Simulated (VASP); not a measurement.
# LiBeB: single point with PBE

The system is LiBeB, a slab with vacuum.

```xyz
12
Lattice="2.9987 0.0000 0.0000 0.0000 3.7038 0.0000 0.0000 0.0000 24.4931" Properties=species:S:1:pos:R:3 pbc="T T T"
Li    0.7497    2.3202    7.5000
Li    2.2490    3.3759   11.3120
Li    0.7497    1.4645   13.1811
Li    2.2490    2.5201   16.9931
Be    2.2490    0.5434    8.7754
Be    0.7497    1.4489   10.0366
Be    2.2490    3.3915   14.4566
Be    0.7497    0.5931   15.7177
B     2.2490    2.4354    9.2545
B     0.7497    3.2608    9.5575
B     2.2490    1.5796   14.9356
B     0.7497    2.4050   15.2386
```

The cell isn't the ideal one: the (0 0 1) slab of LiBeB, cut from the database cell, not relaxed.

| Quantity | Value |
| --- | --- |
| Program | VASP 6.6.1 |
| Task | single point |
| Functional | PBE |
| Potentials or basis | VASP PAW PBE potentials, release 64 (Li_sv, Be, B) |
| Cutoff | 520 eV |
| k mesh | 9 × 7 × 1 |
| Occupations | fermi-dirac, width 0.05 eV |
| Spin | no spin polarisation |

* Largest force: 0.219 eV/Å
* Band gap on the k mesh: none (metal or under the smearing width)

Forces on the atoms (eV/Å):
```
Li   0.000 -0.058  0.005
Li   0.000  0.061  0.040
Li   0.000 -0.061 -0.040
Li   0.000  0.058 -0.005
Be   0.000  0.026  0.004
Be   0.000 -0.005  0.088
Be   0.000  0.005 -0.088
Be   0.000 -0.026 -0.004
B    0.000 -0.074 -0.206
B    0.000  0.060  0.125
B    0.000 -0.060 -0.125
B    0.000  0.074  0.206
```

Levels at points of the mesh, in eV from the Fermi level:
| k point | band 12 | band 13 | band 14 | band 15 | band 16 | band 17 | band 18 | band 19 | band 20 | band 21 |
| --- | --- | --- | --- | --- | --- | --- | --- | --- | --- | --- |
| (0.00, 0.00, 0.00) | -3.71 | -2.97 | -2.96 | -1.94 | -0.74 | -0.12 | 1.82 | 2.53 | 3.06 | 3.47 |

It took 4.4 min on 1 thread of Intel(R) Xeon(R) Platinum 8259CL CPU @ 2.50GHz (Skylake/Cascade Lake), on a shared host, peak memory 0.42 GiB.
